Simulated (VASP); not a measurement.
Ti (hcp): the bulk modulus from VASP (plane waves, PAW) at several levels of theory. Static lattice, third-order Birch-Murnaghan fit over five volumes.

| level | bulk modulus (GPa) | error against measurement |
|---|---|---|
| LDA | 126 | +16.0 % |
| PBE | 112 | +3.4 % |
| PBEsol | 119 | +10.1 % |
| SCAN | 121 | +12.1 % |
| r2SCAN | 117 | +8.5 % |

Measured: 108 GPa at 0 K (as given by Vázquez-Parga, Fernández-Martínez, Viñes, J. Chem. Theory Comput. (2023), doi:10.1021/acs.jctc.3c00612, Supporting …; zero-point energy and finite temperature contributions removed).

The cell of the LDA run:

```
Ti
1.0
    1.43236    -2.48091     0.00000
    1.43236     2.48091     0.00000
    0.00000     0.00000     4.52607
Ti
2
Direct
  0.33333   0.66667   0.25000
  0.66667   0.33333   0.75000
```

Only levels that ran to the end are used. Left out are those held back, those with too coarse a band path, GW runs whose mesh misses a band edge, hybrids' fits of cells that aren't cubic and levels without matching references; a question may draw on a part of the rest.

The compound is Ti in the hcp structure.
